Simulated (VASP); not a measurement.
# Sb2AsS2 (C2/m) in VASP: a series of runs

Sb2AsS2 is run at these levels: r2SCAN; tasks: single point.

Program: VASP 6.6.1. These are calculated values, not measurements. Logs are shortened: lines on timing, memory, paths and dates and some standing lists are left out, and cuts for length are marked.

## 1. The cell of the first run

Symmetry: C2/m, No. 12, monoclinic system. The conventional cell has a = 10.617 Å, b = 3.910 Å, c = 12.336 Å, α = 90.00°, β = 115.25°, γ = 90.00°. Sb (site symmetry m) has 3 S at 2.50 to 3.26 Å and 2 As at 2.65 Å within 3.3 Å. Within 3.1 Å of Sb (site symmetry m) lie 5 S at 2.37 to 2.91 Å. As (site symmetry m) has 1 As at 2.44 Å and 2 Sb at 2.65 Å within 3.2 Å. S (site symmetry m) has 3 Sb at 2.50 to 2.66 Å within 3.3 Å. Within 3.1 Å of S (site symmetry m) lie 3 Sb at 2.37 to 2.91 Å.

## 2. Single point, r2SCAN

POSCAR reads:

```
Sb2AsS2
1.0
    5.3086056600      1.9550483600      0.0000000000
    5.3086056600     -1.9550483600      0.0000000000
    5.2620282000      0.0000000000    -11.1570989900
Sb As S
4 2 4
Direct
    0.9548000000      0.9548000000      0.8245000000
    0.0452000000      0.0452000000      0.1755000000
    0.8119000000      0.8119000000      0.6021000000
    0.1881000000      0.1881000000      0.3979000000
    0.3942000000      0.3942000000      0.9844000000
    0.6058000000      0.6058000000      0.0156000000
    0.2114000000      0.2114000000      0.7624000000
    0.7886000000      0.7886000000      0.2376000000
    0.5937000000      0.5937000000      0.5916000000
    0.4063000000      0.4063000000      0.4084000000
```

INCAR.step1 reads:

```
  PREC = Accurate
  ENCUT = 520
  ISMEAR = -1
  SIGMA = 0.1
  LREAL = False
  LASPH = True
  NELM = 60
  NBANDS = 38
  GGA = PE
  ALGO = Normal
  EDIFF = 1E-4
  LWAVE = True
  LCHARG = False
```

INCAR.step2 reads:

```
  PREC = Accurate
  ENCUT = 520
  EDIFF = 1E-7
  ISMEAR = -1
  SIGMA = 0.1
  LREAL = False
  LASPH = True
  NELM = 60
  ALGO = Normal
  ISIF = 2
  LWAVE = False
  LCHARG = False
  METAGGA = R2SCAN
  LMIXTAU = True
  NBANDS = 38
  ISTART = 1
```

KPOINTS reads:

```
Automatic mesh
0
Gamma
  5 5 2
```

Potentials or basis: VASP PAW PBE potentials, release 64 (Sb, As, S).

Launch:

```
cat potpaw_PBE.64/Sb/POTCAR potpaw_PBE.64/As/POTCAR potpaw_PBE.64/S/POTCAR > POTCAR
cp INCAR.step1 INCAR
mpirun -np 1 vasp_std > vasp.out
cp INCAR.step2 INCAR
mpirun -np 1 vasp_std > vasp.out
```

OUTCAR:

```text
PREC = Accurate
   ENCUT = 520
   EDIFF = 1E-7
   ISMEAR = -1
   LREAL = False
   LASPH = True
   NELM = 60
   ISIF = 2
   METAGGA = R2SCAN
   ISTART = 1

 ion  position               nearest neighbor table
   1  0.955  0.955  0.825-   7 2.50   5 2.65   5 2.65   9 3.26   9 3.26   3 3.66
   2  0.045  0.045  0.175-   8 2.50   6 2.65   6 2.65  10 3.26  10 3.26   4 3.66
   3  0.812  0.812  0.602-   9 2.37   7 2.66   7 2.66  10 2.91  10 2.91   1 3.66   4 3.70
   4  0.188  0.188  0.398-  10 2.37   8 2.66   8 2.66   9 2.91   9 2.91   2 3.66   3 3.70
   5  0.394  0.394  0.984-   6 2.44   1 2.65   1 2.65
   6  0.606  0.606  0.016-   5 2.44   2 2.65   2 2.65
   7  0.211  0.211  0.762-   1 2.50   3 2.66   3 2.66
   8  0.789  0.789  0.238-   2 2.50   4 2.66   4 2.66
   9  0.594  0.594  0.592-   3 2.37   4 2.91   4 2.91   1 3.26   1 3.26
  10  0.406  0.406  0.408-   4 2.37   3 2.91   3 2.91   2 3.26   2 3.26

  LATTYP: Found a base centered monoclinic cell.
 ALAT       =    10.6172113200
 B/A-ratio  =     0.3682790709
 C/A-ratio  =     1.1618599232
 COS(beta)  =    -0.4265686537

  Lattice vectors:

 A1 = (  -5.3086056600,  -1.9550483600,   0.0000000000)
 A2 = (  -5.3086056600,   1.9550483600,   0.0000000000)
 A3 = (   5.2620282000,   0.0000000000, -11.1570989900)

Analysis of symmetry for initial positions (statically):
=====================================================================
 Subroutine PRICEL returns:
 Original cell was already a primitive cell.

 Routine SETGRP: Setting up the symmetry group for a
 base centered monoclinic supercell.

 Subroutine GETGRP returns: Found  4 space group operations
 (whereof  4 operations were pure point group operations)
 out of a pool of  4 trial point group operations.

The static configuration has the point symmetry C_2h.

Analysis of symmetry for dynamics (positions and initial velocities):
=====================================================================
 Subroutine PRICEL returns:
 Original cell was already a primitive cell.

 Routine SETGRP: Setting up the symmetry group for a
 base centered monoclinic supercell.

 Subroutine GETGRP returns: Found  4 space group operations
 (whereof  4 operations were pure point group operations)
 out of a pool of  4 trial point group operations.

The dynamic configuration has the point symmetry C_2h.

 Subroutine INISYM returns: Found  4 space group operations
 (whereof  4 operations are pure point group operations),
 and found     1 'primitive' translations

----------------------------------------------------------------------------------------

                                     Primitive cell

  volume of cell :     231.5897

  direct lattice vectors                    reciprocal lattice vectors
     5.308605660  1.955048360  0.000000000     0.094186691  0.255748149  0.044421316
     5.308605660 -1.955048360  0.000000000     0.094186691 -0.255748149  0.044421316
     5.262028200  0.000000000-11.157098990     0.000000000  0.000000000 -0.089629034

  length of vectors
     5.657164320  5.657164320 12.335712328     0.276136745  0.276136745  0.089629034

  position of ions in fractional coordinates (direct lattice)
     0.954800000  0.954800000  0.824500000
     0.045200000  0.045200000  0.175500000
     0.811900000  0.811900000  0.602100000
     0.188100000  0.188100000  0.397900000
     0.394200000  0.394200000  0.984400000
     0.605800000  0.605800000  0.015600000
     0.211400000  0.211400000  0.762400000
     0.788600000  0.788600000  0.237600000
     0.593700000  0.593700000  0.591600000
     0.406300000  0.406300000  0.408400000

  ion indices of the primitive-cell ions
   primitive index   ion index
                 1           1
                 2           2
                 3           3
                 4           4
                 5           5
                 6           6
                 7           7
                 8           8
                 9           9
                10          10

----------------------------------------------------------------------------------------

 KPOINTS: Automatic mesh

Automatic generation of k-mesh.
 Grid dimensions read from file:
 generate k-points for:    5    5    2

 Generating k-lattice:

  Cartesian coordinates                     Fractional coordinates (reciprocal lattice)
     0.018837338  0.051149630  0.008884263     0.200000000  0.000000000  0.000000000
     0.018837338 -0.051149630  0.008884263     0.000000000  0.200000000  0.000000000
     0.000000000  0.000000000 -0.044814517     0.000000000  0.000000000  0.500000000

  Length of vectors
     0.055227349  0.055227349  0.044814517

  Shift w.r.t. Gamma in fractional coordinates (k-lattice)
     0.000000000  0.000000000  0.000000000

 Subroutine IBZKPT returns following result:
 ===========================================

 Found     18 irreducible k-points:

 Following reciprocal coordinates:
            Coordinates               Weight
  0.000000  0.000000  0.000000      1.000000
  0.200000 -0.000000  0.000000      4.000000
  0.400000  0.000000 -0.000000      4.000000
  0.200000  0.200000  0.000000      2.000000
  0.400000  0.200000  0.000000      4.000000
 -0.400000  0.200000  0.000000      4.000000
[... 10 lines left out ...]
  0.400000  0.400000  0.500000      2.000000
 -0.400000  0.400000  0.500000      2.000000
   k-points           NKPTS =     18   k-points in BZ     NKDIM =     18   number of bands    NBANDS=     38
   number of dos      NEDOS =    301   number of ions     NIONS =     10
   total plane-waves  NPLWV = 169344
   dimension x,y,z NGX =    42 NGY =   42 NGZ =   96
   dimension x,y,z NGXF=    84 NGYF=   84 NGZF=  192
   ions per type =               4   2   4
   NGX,Y,Z   is equivalent  to a cutoff of  12.34, 12.34, 12.94 a.u.
   NGXF,Y,Z  is equivalent  to a cutoff of  24.68, 24.68, 25.88 a.u.
 SYSTEM =  unknown system
   PREC   = accura    normal or accurate (medium, high low for compatibility)
   ISTART =      1    job   : 0-new  1-cont  2-samecut
   ICHARG =      0    charge: 1-file 2-atom 10-const
   ISPIN  =      1    spin polarized calculation?
   LNONCOLLINEAR =      F non collinear calculations
   LSORBIT =      F    spin-orbit coupling
   LASPH  =      T    aspherical Exc in radial PAW
   ENCUT  =  520.0 eV  38.22 Ry    6.18 a.u.  10.52 10.52 22.94*2*pi/ulx,y,z
   NELM   =     60;   NELMIN=  2; NELMDL=  0     # of ELM steps
   EDIFF  = 0.1E-06   stopping-criterion for ELM
   LREAL  =      F    real-space projection
   EDIFFG = 0.1E-05   stopping-criterion for IOM
   NSW    =      0    number of steps for IOM
   IBRION =     -1    ionic relax: 0-MD 1-quasi-New 2-CG
   NFREE  =      0    steps in history (QN), initial steepest desc. (CG)
   ISIF   =      2    stress and relaxation
   ISYM   =      2    0-nonsym 1-usesym 2-fastsym
   POTIM  = 0.5000    time-step for ionic-motion
   TEBEG  =    0.0;   TEEND  =   0.0 temperature during run
   PSTRESS=    0.0 pullay stress
   NELECT =      54.0000    total number of electrons
   NUPDOWN=      -1.0000    fix difference up-down
   EMIN   =  10.00;   EMAX   =-10.00  energy-range for DOS
   EFERMI =   0.00;   METHOD = LEGACY
   ISMEAR =    -1;   SIGMA  =   0.10  broadening in eV -4-tet -1-fermi 0-gaus
   EFERMI_NEDOS =   21; number of points for ismear=-14 and -15
   IALGO  =     38    algorithm
   IMIX   =      4    mixing-type and parameters
     AMIX     =   0.40;   BMIX     =  1.00
     AMIX_MAG =   1.60;   BMIX_MAG =  1.00
  volume/ion in A,a.u.               =      23.16       156.28
  Fermi-wavevector in a.u.,A,eV,Ry     =   1.007627  1.904138 13.814153  1.015312
  Thomas-Fermi vector in A             =   2.140443
   LORBIT       =      0    0 simple, 1 ext, 2 COOP (PROOUT), +10 PAW based schemes
   METAGGA = R2SCAN    functional components
   LHFCALC =     F    Hartree Fock is set to
   AEXX    =    0.0000 exact exchange contribution
   IVDW    =     0    specifies the selected vdW correction
   LEPSILON=     F    determine dielectric tensor
   LRPA    =     F    only Hartree local field effects (RPA)
 non-spin polarized calculation
  energy-cutoff  :      520.00
  volume of cell :      231.59
 maximum number of plane-waves:      6278
 NGX is ok and might be reduce to    42
   NGX = 21   NGY = 21   NGZ = 45

 number of electron      53.9999998 magnetization

 Free energy of the ion-electron system (eV)
  ---------------------------------------------------
  ext. energy  EPLUGINS =         0.00000000
  ---------------------------------------------------
  free energy    TOTEN  =      -165.91372701 eV

  energy without entropy =     -165.90990850  energy(sigma->0) =     -165.91181776

 E-fermi :   6.7739     XC(G=0): -10.3178

 val. band max:        6.4452079941   @ k =   0.4000   0.4000  -0.0000
 cond. band min:       7.2088047050   @ k =   0.4000   0.4000  -0.0000
 fundamental gap:      0.7635967109
 Fermi energy:         6.7739198266

 k-point     1 :       0.0000    0.0000    0.0000
  band No.  band energies     occupation
      1      -9.3087      2.00000
      2      -8.5286      2.00000
      3      -7.8437      2.00000
      4      -6.6259      2.00000
      5      -6.6035      2.00000
      6      -4.9434      2.00000
[... 30 lines left out ...]
     37      10.7968      0.00000
     38      10.9225      0.00000

 k-point     2 :       0.2000   -0.0000    0.0000
  band No.  band energies     occupation
      1      -8.9891      2.00000
      2      -8.2943      2.00000
      3      -7.5750      2.00000
      4      -6.7371      2.00000
      5      -6.4878      2.00000
      6      -4.6685      2.00000
[... 30 lines left out ...]
     37      10.7974      0.00000
     38      10.9082      0.00000
[... 613 lines left out ...]
     37       9.7724      0.00000
     38       9.7751      0.00000

 k-point    18 :      -0.4000    0.4000    0.5000
  band No.  band energies     occupation
      1      -8.6804      2.00000
      2      -8.0762      2.00000
      3      -7.3809      2.00000
      4      -7.0742      2.00000
      5      -6.3933      2.00000
      6      -5.5650      2.00000
[... 30 lines left out ...]
     37      10.3428      0.00000
     38      10.7523      0.00000

------------------------ aborting loop because EDIFF is reached ----------------------------------------

  FORCE on cell =-STRESS in cart. coord.  units (eV):
  Direction    XX          YY          ZZ          XY          YZ          ZX
  --------------------------------------------------------------------------------------
  -------------------------------------------------------------------------------------
  Total        7.2380587      6.1115482      4.5235299      0.0000000      0.0000000     -2.3038350
  in kB       50.0741320     42.2807389     31.2945563      0.0000000      0.0000000    -15.9383259
  external PRESSURE =      41.2164757 kB  Pullay stress =       0.0000000 kB

 VOLUME and BASIS-vectors are now :
 -----------------------------------------------------------------------------
  energy-cutoff  :      520.00
  volume of cell :      231.59
      direct lattice vectors                 reciprocal lattice vectors
     5.308605660  1.955048360  0.000000000     0.094186691  0.255748149  0.044421316
     5.308605660 -1.955048360  0.000000000     0.094186691 -0.255748149  0.044421316
     5.262028200  0.000000000-11.157098990     0.000000000  0.000000000 -0.089629034

 POSITION                                       TOTAL-FORCE (eV/Angst)
 -----------------------------------------------------------------------------------
     14.47586      0.00000     -9.19903        -0.232515      0.000000      0.225746
      1.40338      0.00000     -1.95807         0.232515      0.000000     -0.225746
     11.78838      0.00000     -6.71769         0.454184      0.000000      0.162531
      4.09086      0.00000     -4.43941        -0.454184      0.000000     -0.162531
      9.36525      0.00000    -10.98305         0.250908      0.000000     -0.232168
      6.51399      0.00000     -0.17405        -0.250908      0.000000      0.232168
      6.25625      0.00000     -8.50617         0.215794      0.000000     -0.283176
      9.62299      0.00000     -2.65093        -0.215794      0.000000      0.283176
      9.41645      0.00000     -6.60054        -0.479186      0.000000      0.680625
      6.46279      0.00000     -4.55656         0.479186      0.000000     -0.680625
 -----------------------------------------------------------------------------------
    total drift:                                0.000000     -0.000000      0.000000

  FREE ENERGIE OF THE ION-ELECTRON SYSTEM (eV)
  ---------------------------------------------------
  free  energy   TOTEN  =      -165.9137270121 eV

  energy  without entropy=     -165.9099085002  energy(sigma->0) =     -165.91181776
```

Run time: 8.3 min. Hardware: 1 thread of Intel Xeon 6975P-C (Granite Rapids), shared host; peak memory 0.53 GiB.

What came out:

```yaml
Free_energy: -165.9137 eV
Pressure: 4.1 GPa
Largest_force: 0.832 eV/Å
Band_gap_on_the_k_mesh: 0.76 eV
```

Forces in eV/Å, atoms in the order of the input:
```
Sb  -0.233  0.000  0.226
Sb   0.233  0.000 -0.226
Sb   0.454  0.000  0.163
Sb  -0.454  0.000 -0.163
As   0.251  0.000 -0.232
As  -0.251  0.000  0.232
S    0.216  0.000 -0.283
S   -0.216  0.000  0.283
S   -0.479  0.000  0.681
S    0.479  0.000 -0.681
```

Levels at points of the mesh, in eV from the valence-band top:
| k point | band 25 | band 26 | band 27 | band 28 | band 29 | band 30 |
| --- | --- | --- | --- | --- | --- | --- |
| (0.00, 0.00, 0.00) | -1.79 | -0.75 | -0.33 | 1.04 | 1.41 | 2.00 |
| (0.00, 0.00, 0.50) | -1.62 | -1.13 | -0.50 | 1.65 | 1.65 | 1.97 |

Caveat: the cell stands under pressure; the PAW data sets were made with another functional, which shifts forces and pressure a little; spin-orbit coupling is left out, which moves the levels of the heavy elements. A k mesh can miss the band edges.

## 3. Single point, r2SCAN

POSCAR is that of step 2.

INCAR.step1 reads:

```
ALGO     = Normal         # electronic algorithm
EDIFF    = 1E-4           # SCF threshold, eV
ENCUT    = 520            # plane-wave cutoff, eV
GGA      = PE             # functional
ISMEAR   = -1             # smearing method
LASPH    = T              # aspherical terms in the spheres
LCHARG   = F              # write CHGCAR
LREAL    = F              # projectors in reciprocal space
LWAVE    = T              # write WAVECAR
NBANDS   = 38             # bands
NELECT   = 55.0         
NELM     = 80             # most SCF steps
PREC     = Accurate       # precision mode
SIGMA    = 0.1            # smearing width, eV
```

INCAR.step2 reads:

```
ALGO     = Normal         # electronic algorithm
EDIFF    = 1E-7           # SCF threshold, eV
ENCUT    = 520            # plane-wave cutoff, eV
ISIF     = 2              # what is computed and relaxed
ISMEAR   = -1             # smearing method
ISTART   = 1            
LASPH    = T              # aspherical terms in the spheres
LCHARG   = F              # write CHGCAR
LMIXTAU  = T            
LREAL    = F              # projectors in reciprocal space
LWAVE    = F              # write WAVECAR
METAGGA  = R2SCAN         # meta-GGA
NBANDS   = 38             # bands
NELECT   = 55.0         
NELM     = 80             # most SCF steps
PREC     = Accurate       # precision mode
SIGMA    = 0.1            # smearing width, eV
```

KPOINTS reads:

```
k-points
0
Gamma
  5 5 2
```

Potentials or basis: VASP PAW PBE potentials, release 64 (Sb, As, S).

Launch:

```
cat potpaw_PBE.64/Sb/POTCAR potpaw_PBE.64/As/POTCAR potpaw_PBE.64/S/POTCAR > POTCAR
cp INCAR.step1 INCAR
mpirun -np 1 vasp_std > vasp.out
cp INCAR.step2 INCAR
mpirun -np 1 vasp_std > vasp.out
```

Wall time 8 min (1 thread of Intel Xeon 6975P-C (Granite Rapids), shared host); peak memory 0.51 GiB.

It converged, with:

| Quantity | Value |
| --- | --- |
| Free energy | -158.5631 eV |
| Largest force | 1.072 eV/Å |

Forces in eV/Å, atoms in the order of the input:
```
Sb  -0.668  0.000  0.169
Sb   0.668  0.000 -0.169
Sb   0.938  0.000  0.063
Sb  -0.938  0.000 -0.063
As  -0.255  0.000 -0.316
As   0.255  0.000  0.316
S    0.647  0.000 -0.174
S   -0.647  0.000  0.174
S   -0.858  0.000  0.643
S    0.858  0.000 -0.643
```

Levels at points of the mesh, in eV from the Fermi level:
| k point | band 24 | band 25 | band 26 | band 27 | band 28 | band 29 | band 30 | band 31 |
| --- | --- | --- | --- | --- | --- | --- | --- | --- |
| (0.00, 0.00, 0.00) | -3.01 | -2.96 | -1.91 | -1.50 | -0.14 | 0.23 | 0.83 | 0.85 |
| (0.00, 0.00, 0.50) | -2.95 | -2.79 | -2.29 | -1.67 | 0.46 | 0.48 | 0.80 | 0.82 |

Caveat: the cell carries a net charge on a neutralising background, which shifts energy and pressure; the cell is charged against a uniform background, so pressure and absolute levels hang on convention; the PAW data sets were made with another functional, which shifts forces and pressure a little; spin-orbit coupling is left out, which moves the levels of the heavy elements; an odd number of electrons without spin polarisation forces a metal; a magnetic or distorted state may lie lower.

## 4. Single point, r2SCAN

POSCAR is that of step 3.

INCAR.step1 reads:

```
SYSTEM = Sb2AsS2
PREC = Accurate ; ENCUT = 520
ISMEAR = -1 ; SIGMA = 0.1
LREAL = .False. ; LASPH = .True.
NELM = 60 ; NBANDS = 38
GGA = PE ; ALGO = Normal
EDIFF = 1E-4 ; LWAVE = .True.
LCHARG = .False.
```

INCAR.step2 reads:

```
SYSTEM = Sb2AsS2
PREC = Accurate ; ENCUT = 520
EDIFF = 1E-6 ; ISMEAR = -1
SIGMA = 0.1 ; LREAL = .False.
LASPH = .True. ; NELM = 60
ALGO = Normal ; ISIF = 2
LWAVE = .False. ; LCHARG = .True.
METAGGA = R2SCAN ; LMIXTAU = .True.
LELF = .True. ; LVHAR = .True.
NBANDS = 38 ; ISTART = 1
```

KPOINTS reads:

```
Automatic mesh
0
Gamma
  5 5 2
  0.5 0.5 0.5
```

Launch:

```
cat potpaw_PBE.64/Sb/POTCAR potpaw_PBE.64/As/POTCAR potpaw_PBE.64/S/POTCAR > POTCAR
cp INCAR.step1 INCAR
mpirun -np 1 vasp_std > vasp.out
cp INCAR.step2 INCAR
mpirun -np 1 vasp_std > vasp.out
```

Run time: 5.9 min. Hardware: 1 thread of Intel Xeon 6975P-C (Granite Rapids), shared host; peak memory 0.5 GiB.

It converged, with:

* Free energy: -165.9208 eV
* Pressure: 4.1 GPa
* Largest force: 0.842 eV/Å
* Band gap on the k mesh: 0.67 eV (least direct gap 0.72 eV)

Forces on the atoms (eV/Å):
```
Sb  -0.234  0.000  0.234
Sb   0.234  0.000 -0.234
Sb   0.462  0.000  0.159
Sb  -0.462  0.000 -0.159
As   0.233  0.000 -0.245
As  -0.233  0.000  0.245
S    0.223  0.000 -0.288
S   -0.223  0.000  0.288
S   -0.491  0.000  0.684
S    0.491  0.000 -0.684
```

Stress tensor (GPa, compression positive):
```
 5.04  0.00 -1.54
 0.00  4.22  0.00
-1.54  0.00  3.11
```

Levels at points of the mesh, in eV from the valence-band top:
```
           k point  band 24  band 25  band 26  band 27  band 28  band 29  band 30  band 31
(0.10, 0.10, 0.25)    -1.53    -1.50    -0.76    -0.40     1.34     1.68     2.04     2.34
```

Caveat: the cell stands under pressure; the PAW data sets were made with another functional, which shifts forces and pressure a little; spin-orbit coupling is left out, which moves the levels of the heavy elements; a shifted mesh leaves out Γ, where band edges can lie. r2SCAN opens gaps a little over a GGA but as a rule still falls short of measured ones.
